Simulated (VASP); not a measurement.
# Ni3Pt (Pm-3m) in VASP: notebook

Runs on Ni3Pt. Level: r2SCAN. Tasks: single point.

All numbers are computed with VASP 6.6.1; they aren't measurements. Logs are shortened: lines on timing, memory, paths and dates and some standing lists are left out, and cuts for length are marked.

### Step 1. The cell of the first run

The structure is cubic, space group Pm-3m (No. 221). The conventional cell has a = 3.625 Å, b = 3.625 Å, c = 3.625 Å, α = 90.00°, β = 90.00°, γ = 90.00°. Ni (site symmetry 4/mmm) has 8 Ni at 2.56 Å and 4 Pt at 2.56 Å within 3.4 Å. Within 3.4 Å of Pt (site symmetry m-3m) lie 12 Ni at 2.56 Å.

### Step 2. Single point, r2SCAN, collinear spin, ferromagnetic start

File POSCAR:

```
Ni3Pt
1.0
    3.6245670000      0.0000000000      0.0000000000
    0.0000000000      3.6245670000      0.0000000000
    0.0000000000      0.0000000000      3.6245670000
Ni Pt
3 1
Direct
    0.5000000000      0.0000000000      0.5000000000
    0.0000000000      0.5000000000      0.5000000000
    0.5000000000      0.5000000000      0.0000000000
    0.0000000000      0.0000000000      0.0000000000
```

File INCAR.step1:

```
PREC     = Accurate       # precision mode
ENCUT    = 520            # plane-wave cutoff, eV
ISMEAR   = -1             # smearing method
SIGMA    = 0.15           # smearing width, eV
LREAL    = False          # projectors in reciprocal space
LASPH    = True           # aspherical terms in the spheres
NELM     = 150            # most SCF steps
ISPIN    = 2              # spin polarisation
MAGMOM   = 1.5 1.5 1.5 0  # initial moments
LMAXMIX  = 4              # l up to which the mixer works
NBANDS   = 32             # bands
GGA      = PE             # functional
ALGO     = Normal         # electronic algorithm
EDIFF    = 1E-4           # SCF threshold, eV
LWAVE    = True           # write WAVECAR
LCHARG   = False          # write CHGCAR
```

File INCAR.step2:

```
PREC     = Accurate       # precision mode
ENCUT    = 520            # plane-wave cutoff, eV
EDIFF    = 1E-6           # SCF threshold, eV
ISMEAR   = -1             # smearing method
SIGMA    = 0.15           # smearing width, eV
LREAL    = False          # projectors in reciprocal space
LASPH    = True           # aspherical terms in the spheres
NELM     = 150            # most SCF steps
ALGO     = Normal         # electronic algorithm
ISIF     = 2              # what is computed and relaxed
LWAVE    = False          # write WAVECAR
LCHARG   = False          # write CHGCAR
ISPIN    = 2              # spin polarisation
MAGMOM   = 1.5 1.5 1.5 0  # initial moments
LORBIT   = 11             # projections on sites
LMAXMIX  = 4              # l up to which the mixer works
METAGGA  = R2SCAN         # meta-GGA
LMIXTAU  = True         
NBANDS   = 32             # bands
ISTART   = 1
```

File KPOINTS:

```
Automatic mesh
0
Gamma
  6 6 6
```

Potentials or basis: VASP PAW PBE potentials, release 64 (Ni, Pt).

The run is started by

```console
$ cat potpaw_PBE.64/Ni/POTCAR potpaw_PBE.64/Pt/POTCAR > POTCAR
$ cp INCAR.step1 INCAR
$ mpirun -np 1 vasp_std > vasp.out
$ cp INCAR.step2 INCAR
$ mpirun -np 1 vasp_std > vasp.out
```

OUTCAR:

```text
PREC = Accurate
   ENCUT = 520
   EDIFF = 1E-6
   ISMEAR = -1
   LREAL = False
   LASPH = True
   NELM = 150
   ISIF = 2
   ISPIN = 2
   LORBIT = 11
   METAGGA = R2SCAN
   ISTART = 1

 ion  position               nearest neighbor table
   1  0.500  0.000  0.500-   2 2.56   3 2.56   4 2.56   3 2.56   4 2.56   2 2.56   3 2.56   3 2.56
                             2 2.56   4 2.56   4 2.56   2 2.56
   2  0.000  0.500  0.500-   1 2.56   3 2.56   4 2.56   3 2.56   4 2.56   1 2.56   4 2.56   4 2.56
                             1 2.56   3 2.56   3 2.56   1 2.56
   3  0.500  0.500  0.000-   1 2.56   2 2.56   4 2.56   1 2.56   2 2.56   1 2.56   4 2.56   1 2.56
                             2 2.56   4 2.56   2 2.56   4 2.56
   4  0.000  0.000  0.000-   1 2.56   2 2.56   3 2.56   1 2.56   2 2.56   2 2.56   3 2.56   2 2.56
                             1 2.56   3 2.56   1 2.56   3 2.56

  LATTYP: Found a simple cubic cell.
 ALAT       =     3.6245670000

  Lattice vectors:

 A1 = (   3.6245670000,   0.0000000000,   0.0000000000)
 A2 = (   0.0000000000,   3.6245670000,   0.0000000000)
 A3 = (   0.0000000000,   0.0000000000,   3.6245670000)

Analysis of symmetry for initial positions (statically):
=====================================================================
 Subroutine PRICEL returns:
 Original cell was already a primitive cell.

 Routine SETGRP: Setting up the symmetry group for a
 simple cubic supercell.

 Subroutine GETGRP returns: Found 48 space group operations
 (whereof 48 operations were pure point group operations)
 out of a pool of 48 trial point group operations.

The static configuration has the point symmetry O_h .

Analysis of symmetry for dynamics (positions and initial velocities):
=====================================================================
 Subroutine PRICEL returns:
 Original cell was already a primitive cell.

 Routine SETGRP: Setting up the symmetry group for a
 simple cubic supercell.

 Subroutine GETGRP returns: Found 48 space group operations
 (whereof 48 operations were pure point group operations)
 out of a pool of 48 trial point group operations.

The dynamic configuration has the point symmetry O_h .

Analysis of structural, dynamic, and magnetic symmetry:
=====================================================================
 Subroutine PRICEL returns:
 Original cell was already a primitive cell.

 Routine SETGRP: Setting up the symmetry group for a
 simple cubic supercell.

 Subroutine GETGRP returns: Found 48 space group operations
 (whereof 48 operations were pure point group operations)
 out of a pool of 48 trial point group operations.

The overall configuration has the point symmetry O_h .

 Subroutine INISYM returns: Found 48 space group operations
 (whereof 48 operations are pure point group operations),
 and found     1 'primitive' translations

----------------------------------------------------------------------------------------

                                     Primitive cell

  volume of cell :      47.6177

  direct lattice vectors                    reciprocal lattice vectors
     3.624567000  0.000000000  0.000000000     0.275895024  0.000000000  0.000000000
     0.000000000  3.624567000  0.000000000     0.000000000  0.275895024  0.000000000
     0.000000000  0.000000000  3.624567000     0.000000000  0.000000000  0.275895024

  length of vectors
     3.624567000  3.624567000  3.624567000     0.275895024  0.275895024  0.275895024

  position of ions in fractional coordinates (direct lattice)
     0.500000000  0.000000000  0.500000000
     0.000000000  0.500000000  0.500000000
     0.500000000  0.500000000  0.000000000
     0.000000000  0.000000000  0.000000000

  ion indices of the primitive-cell ions
   primitive index   ion index
                 1           1
                 2           2
                 3           3
                 4           4

----------------------------------------------------------------------------------------

 KPOINTS: Automatic mesh

Automatic generation of k-mesh.
 Grid dimensions read from file:
 generate k-points for:    6    6    6

 Generating k-lattice:

  Cartesian coordinates                     Fractional coordinates (reciprocal lattice)
     0.045982504  0.000000000  0.000000000     0.166666667  0.000000000  0.000000000
     0.000000000  0.045982504  0.000000000     0.000000000  0.166666667  0.000000000
     0.000000000  0.000000000  0.045982504     0.000000000  0.000000000  0.166666667

  Length of vectors
     0.045982504  0.045982504  0.045982504

  Shift w.r.t. Gamma in fractional coordinates (k-lattice)
     0.000000000  0.000000000  0.000000000

 Subroutine IBZKPT returns following result:
 ===========================================

 Found     20 irreducible k-points:

 Following reciprocal coordinates:
            Coordinates               Weight
  0.000000  0.000000  0.000000      1.000000
  0.166667  0.000000  0.000000      6.000000
  0.333333  0.000000  0.000000      6.000000
  0.500000  0.000000  0.000000      3.000000
  0.166667  0.166667  0.000000     12.000000
  0.333333  0.166667  0.000000     24.000000
[... 12 lines left out ...]
  0.500000  0.500000  0.333333      6.000000
  0.500000  0.500000  0.500000      1.000000
   k-points           NKPTS =     20   k-points in BZ     NKDIM =     20   number of bands    NBANDS=     32
   number of dos      NEDOS =    301   number of ions     NIONS =      4
   total plane-waves  NPLWV =  21952
   dimension x,y,z NGX =    28 NGY =   28 NGZ =   28
   dimension x,y,z NGXF=    56 NGYF=   56 NGZF=   56
   ions per type =               3   1
   NGX,Y,Z   is equivalent  to a cutoff of  12.84, 12.84, 12.84 a.u.
   NGXF,Y,Z  is equivalent  to a cutoff of  25.69, 25.69, 25.69 a.u.
 SYSTEM =  unknown system
   PREC   = accura    normal or accurate (medium, high low for compatibility)
   ISTART =      1    job   : 0-new  1-cont  2-samecut
   ICHARG =      0    charge: 1-file 2-atom 10-const
   ISPIN  =      2    spin polarized calculation?
   LNONCOLLINEAR =      F non collinear calculations
   LSORBIT =      F    spin-orbit coupling
   LASPH  =      T    aspherical Exc in radial PAW
   ENCUT  =  520.0 eV  38.22 Ry    6.18 a.u.   6.74  6.74  6.74*2*pi/ulx,y,z
   NELM   =    150;   NELMIN=  2; NELMDL=  0     # of ELM steps
   EDIFF  = 0.1E-05   stopping-criterion for ELM
   LREAL  =      F    real-space projection
[... 7 lines left out ...]
   TEBEG  =    0.0;   TEEND  =   0.0 temperature during run
   PSTRESS=    0.0 pullay stress
   NELECT =      40.0000    total number of electrons
   NUPDOWN=      -1.0000    fix difference up-down
   EMIN   =  10.00;   EMAX   =-10.00  energy-range for DOS
   EFERMI =   0.00;   METHOD = LEGACY
   ISMEAR =    -1;   SIGMA  =   0.15  broadening in eV -4-tet -1-fermi 0-gaus
   EFERMI_NEDOS =   21; number of points for ismear=-14 and -15
   IALGO  =     38    algorithm
   IMIX   =      4    mixing-type and parameters
     AMIX     =   0.40;   BMIX     =  1.00
     AMIX_MAG =   1.60;   BMIX_MAG =  1.00
  volume/ion in A,a.u.               =      11.90        80.34
  Fermi-wavevector in a.u.,A,eV,Ry     =   1.544681  2.919023 32.464021  2.386038
  Thomas-Fermi vector in A             =   2.650167
   LORBIT       =     11    0 simple, 1 ext, 2 COOP (PROOUT), +10 PAW based schemes
   METAGGA = R2SCAN    functional components
   LHFCALC =     F    Hartree Fock is set to
   AEXX    =    0.0000 exact exchange contribution
   IVDW    =     0    specifies the selected vdW correction
   LEPSILON=     F    determine dielectric tensor
   LRPA    =     F    only Hartree local field effects (RPA)
 spin polarized calculation
  energy-cutoff  :      520.00
  volume of cell :       47.62
 maximum number of plane-waves:      1328
 NGX is ok and might be reduce to    28
   NGX = 13   NGY = 13   NGZ = 13

 number of electron      40.0000061 magnetization       2.8205885

 Free energy of the ion-electron system (eV)
  ---------------------------------------------------
  ext. energy  EPLUGINS =         0.00000000
  ---------------------------------------------------
  free energy    TOTEN  =       -87.88730796 eV

  energy without entropy =      -87.54466272  energy(sigma->0) =      -87.71598534

 E-fermi :   9.9210     XC(G=0): -14.4602

 val. band max:        9.9149251373   @ k =   0.5000   0.3333   0.3333
 cond. band min:       9.9250427196   @ k =   0.1667   0.0000   0.0000
 fundamental gap:      0.0101175823
 Fermi energy:         9.9210127477

 spin component 1

 k-point     1 :       0.0000    0.0000    0.0000
  band No.  band energies     occupation
      1       0.0949      1.00000
      2       3.5632      1.00000
      3       3.5632      1.00000
      4       4.4079      1.00000
      5       4.4079      1.00000
      6       4.4079      1.00000
[... 24 lines left out ...]
     31      25.5297      0.00000
     32      25.5297      0.00000
[... 633 lines left out ...]
      1       3.5746      1.00000
      2       3.5746      1.00000
      3       3.5746      1.00000
      4       4.2848      1.00000
      5       6.2310      1.00000
      6       6.2310      1.00000
[... 24 lines left out ...]
     31      29.8742      0.00000
     32      30.6243      0.00000
 Fermi energy:         9.9210127477

 spin component 2

 k-point     1 :       0.0000    0.0000    0.0000
  band No.  band energies     occupation
      1      -0.0668      1.00000
      2       3.8060      1.00000
      3       3.8060      1.00000
      4       5.1058      1.00000
      5       5.1058      1.00000
      6       5.1058      1.00000
[... 24 lines left out ...]
     31      25.5713      0.00000
     32      25.5713      0.00000
[... 634 lines left out ...]
      2       3.8983      1.00000
      3       3.8983      1.00000
      4       5.0624      1.00000
      5       6.8841      1.00000
      6       6.8841      1.00000
[... 24 lines left out ...]
     31      29.8146      0.00000
     32      30.5088      0.00000

------------------------ aborting loop because EDIFF is reached ----------------------------------------

  FORCE on cell =-STRESS in cart. coord.  units (eV):
  Direction    XX          YY          ZZ          XY          YZ          ZX
  --------------------------------------------------------------------------------------
  -------------------------------------------------------------------------------------
  Total        0.1374216      0.1374216      0.1374216     -0.0000000      0.0000000      0.0000000
  in kB        4.6237812      4.6237812      4.6237812     -0.0000000      0.0000000      0.0000000
  external PRESSURE =       4.6237812 kB  Pullay stress =       0.0000000 kB

 VOLUME and BASIS-vectors are now :
 -----------------------------------------------------------------------------
  energy-cutoff  :      520.00
  volume of cell :       47.62
      direct lattice vectors                 reciprocal lattice vectors
     3.624567000  0.000000000  0.000000000     0.275895024  0.000000000  0.000000000
     0.000000000  3.624567000  0.000000000     0.000000000  0.275895024  0.000000000
     0.000000000  0.000000000  3.624567000     0.000000000  0.000000000  0.275895024

 POSITION                                       TOTAL-FORCE (eV/Angst)
 -----------------------------------------------------------------------------------
      1.81228      0.00000      1.81228         0.000000      0.000000      0.000000
      0.00000      1.81228      1.81228         0.000000      0.000000      0.000000
      1.81228      1.81228      0.00000         0.000000      0.000000      0.000000
      0.00000      0.00000      0.00000         0.000000      0.000000      0.000000
 -----------------------------------------------------------------------------------
    total drift:                                0.000000      0.000000      0.000000

  FREE ENERGIE OF THE ION-ELECTRON SYSTEM (eV)
  ---------------------------------------------------
  free  energy   TOTEN  =       -87.8873079619 eV

  energy  without entropy=      -87.5446627231  energy(sigma->0) =      -87.71598534

 total charge

# of ion       s       p       d       tot
------------------------------------------
    1        0.485   0.507   8.313   9.304
    2        0.485   0.507   8.313   9.304
    3        0.485   0.507   8.313   9.304
    4        0.753   0.673   8.089   9.514
--------------------------------------------------
tot          2.206   2.193  33.026  37.426

 magnetization (x)

# of ion       s       p       d       tot
------------------------------------------
    1       -0.005  -0.026   0.885   0.854
    2       -0.005  -0.026   0.885   0.854
    3       -0.005  -0.026   0.885   0.854
    4       -0.010  -0.049   0.386   0.327
--------------------------------------------------
tot         -0.024  -0.128   3.040   2.889
```

Wall time 4.4 min (1 thread of Intel Xeon Platinum 8259CL at 2.50GHz (Skylake/Cascade Lake), shared host); peak memory 0.21 GiB.

Results:

```yaml
Free_energy: -87.8873 eV
Pressure: 0.5 GPa
Net_moment: 2.82 μB per cell
Site_moments: Ni +0.85; Pt +0.33 μB
Valence_electrons_inside_the_program's_atomic_spheres: Ni 9.30; Pt 9.51
```

Caveat: the PAW data sets were made with another functional, which shifts forces and pressure a little; spin-orbit coupling is left out, which moves the levels of the heavy elements.

### Step 3. Single point, r2SCAN, collinear spin, ferromagnetic start

This run uses another cell than the first one, of 12.22 Å³/atom.

File POSCAR:

```
Ni3Pt
1.0
    3.6565031566      0.0000000000      0.0000000000
    0.0000000000      3.6565031566      0.0000000000
    0.0000000000      0.0000000000      3.6565031566
Ni Pt
3 1
Direct
    0.5000000000      0.0000000000      0.5000000000
    0.0000000000      0.5000000000      0.5000000000
    0.5000000000      0.5000000000      0.0000000000
    0.0000000000      0.0000000000      0.0000000000
```

File INCAR.step1:

```
SYSTEM = Ni3Pt
  PREC = Accurate
  ENCUT = 520
  ISMEAR = -1
  SIGMA = 0.15
  LREAL = .False.
  LASPH = .True.
  NELM = 150
  ISPIN = 2
  MAGMOM = 1.5 1.5 1.5 0
  LMAXMIX = 4
  NBANDS = 32
  GGA = PE
  ALGO = Normal
  EDIFF = 1E-4
  LWAVE = .True.
  LCHARG = .False.
```

File INCAR.step2:

```
SYSTEM = Ni3Pt
  PREC = Accurate
  ENCUT = 520
  EDIFF = 1E-6
  ISMEAR = -1
  SIGMA = 0.15
  LREAL = .False.
  LASPH = .True.
  NELM = 150
  ALGO = Normal
  ISIF = 2
  LWAVE = .False.
  LCHARG = .False.
  ISPIN = 2
  MAGMOM = 1.5 1.5 1.5 0
  LORBIT = 11
  LMAXMIX = 4
  METAGGA = R2SCAN
  LMIXTAU = .True.
  NBANDS = 32
  ISTART = 1
```

File KPOINTS:

```
Automatic mesh
0
Gamma
  6 6 6
  0 0 0
```

Potentials or basis: VASP PAW PBE potentials, release 64 (Ni, Pt).

The run is started by

```console
$ cat potpaw_PBE.64/Ni/POTCAR potpaw_PBE.64/Pt/POTCAR > POTCAR
$ cp INCAR.step1 INCAR
$ mpirun -np 1 vasp_std > vasp.out
$ cp INCAR.step2 INCAR
$ mpirun -np 1 vasp_std > vasp.out
```

Run time: 4.5 min. Hardware: 1 thread of Intel Xeon Platinum 8259CL at 2.50GHz (Skylake/Cascade Lake), shared host; peak memory 0.21 GiB.

It converged, with:

| Item | Value |
| --- | --- |
| Free energy | -87.8690 eV |
| Pressure | -5.1 GPa |
| Net moment | 2.86 μB per cell |
| Site moments | Ni +0.87; Pt +0.32 μB |
| Valence electrons inside the program's atomic spheres | Ni 9.25; Pt 9.46 |

Levels at points of the mesh, in eV from the Fermi level:
Spin up:
| k point | band 17 | band 18 | band 19 | band 20 | band 21 | band 22 | band 23 | band 24 | band 25 | band 26 |
| --- | --- | --- | --- | --- | --- | --- | --- | --- | --- | --- |
| (0.00, 0.00, 0.00) | -0.67 | -0.67 | -0.37 | -0.37 | -0.37 | 2.30 | 2.30 | 2.30 | 8.12 | 10.39 |
| (0.50, 0.00, 0.00) | -1.86 | -1.71 | -1.47 | -1.17 | -1.14 | -0.41 | 7.43 | 7.43 | 8.53 | 8.53 |
| (0.50, 0.50, 0.00) | -2.13 | -1.94 | -1.77 | -1.77 | 0.32 | 0.32 | 0.81 | 2.04 | 10.30 | 11.57 |
| (0.50, 0.50, 0.50) | -0.80 | -0.78 | -0.78 | -0.78 | -0.48 | -0.24 | -0.24 | -0.24 | 4.13 | 6.50 |
Spin down:
```csv
k point,band 16,band 17,band 18,band 19,band 20,band 21,band 22,band 23
"(0.00, 0.00, 0.00)",0.37,0.37,0.37,1.00,1.00,1.00,2.12,2.12
"(0.50, 0.00, 0.00)",-0.85,-0.64,-0.64,-0.52,-0.47,0.38,0.99,7.70
"(0.50, 0.50, 0.00)",-1.24,-0.55,-0.55,-0.48,-0.41,1.27,1.27,1.89
"(0.50, 0.50, 0.50)",-0.39,0.03,0.03,0.03,0.32,0.32,0.32,0.55
```

Caveat: the cell stands under tension; the PAW data sets were made with another functional, which shifts forces and pressure a little; spin-orbit coupling is left out, which moves the levels of the heavy elements.

[end of part 1 of 2]
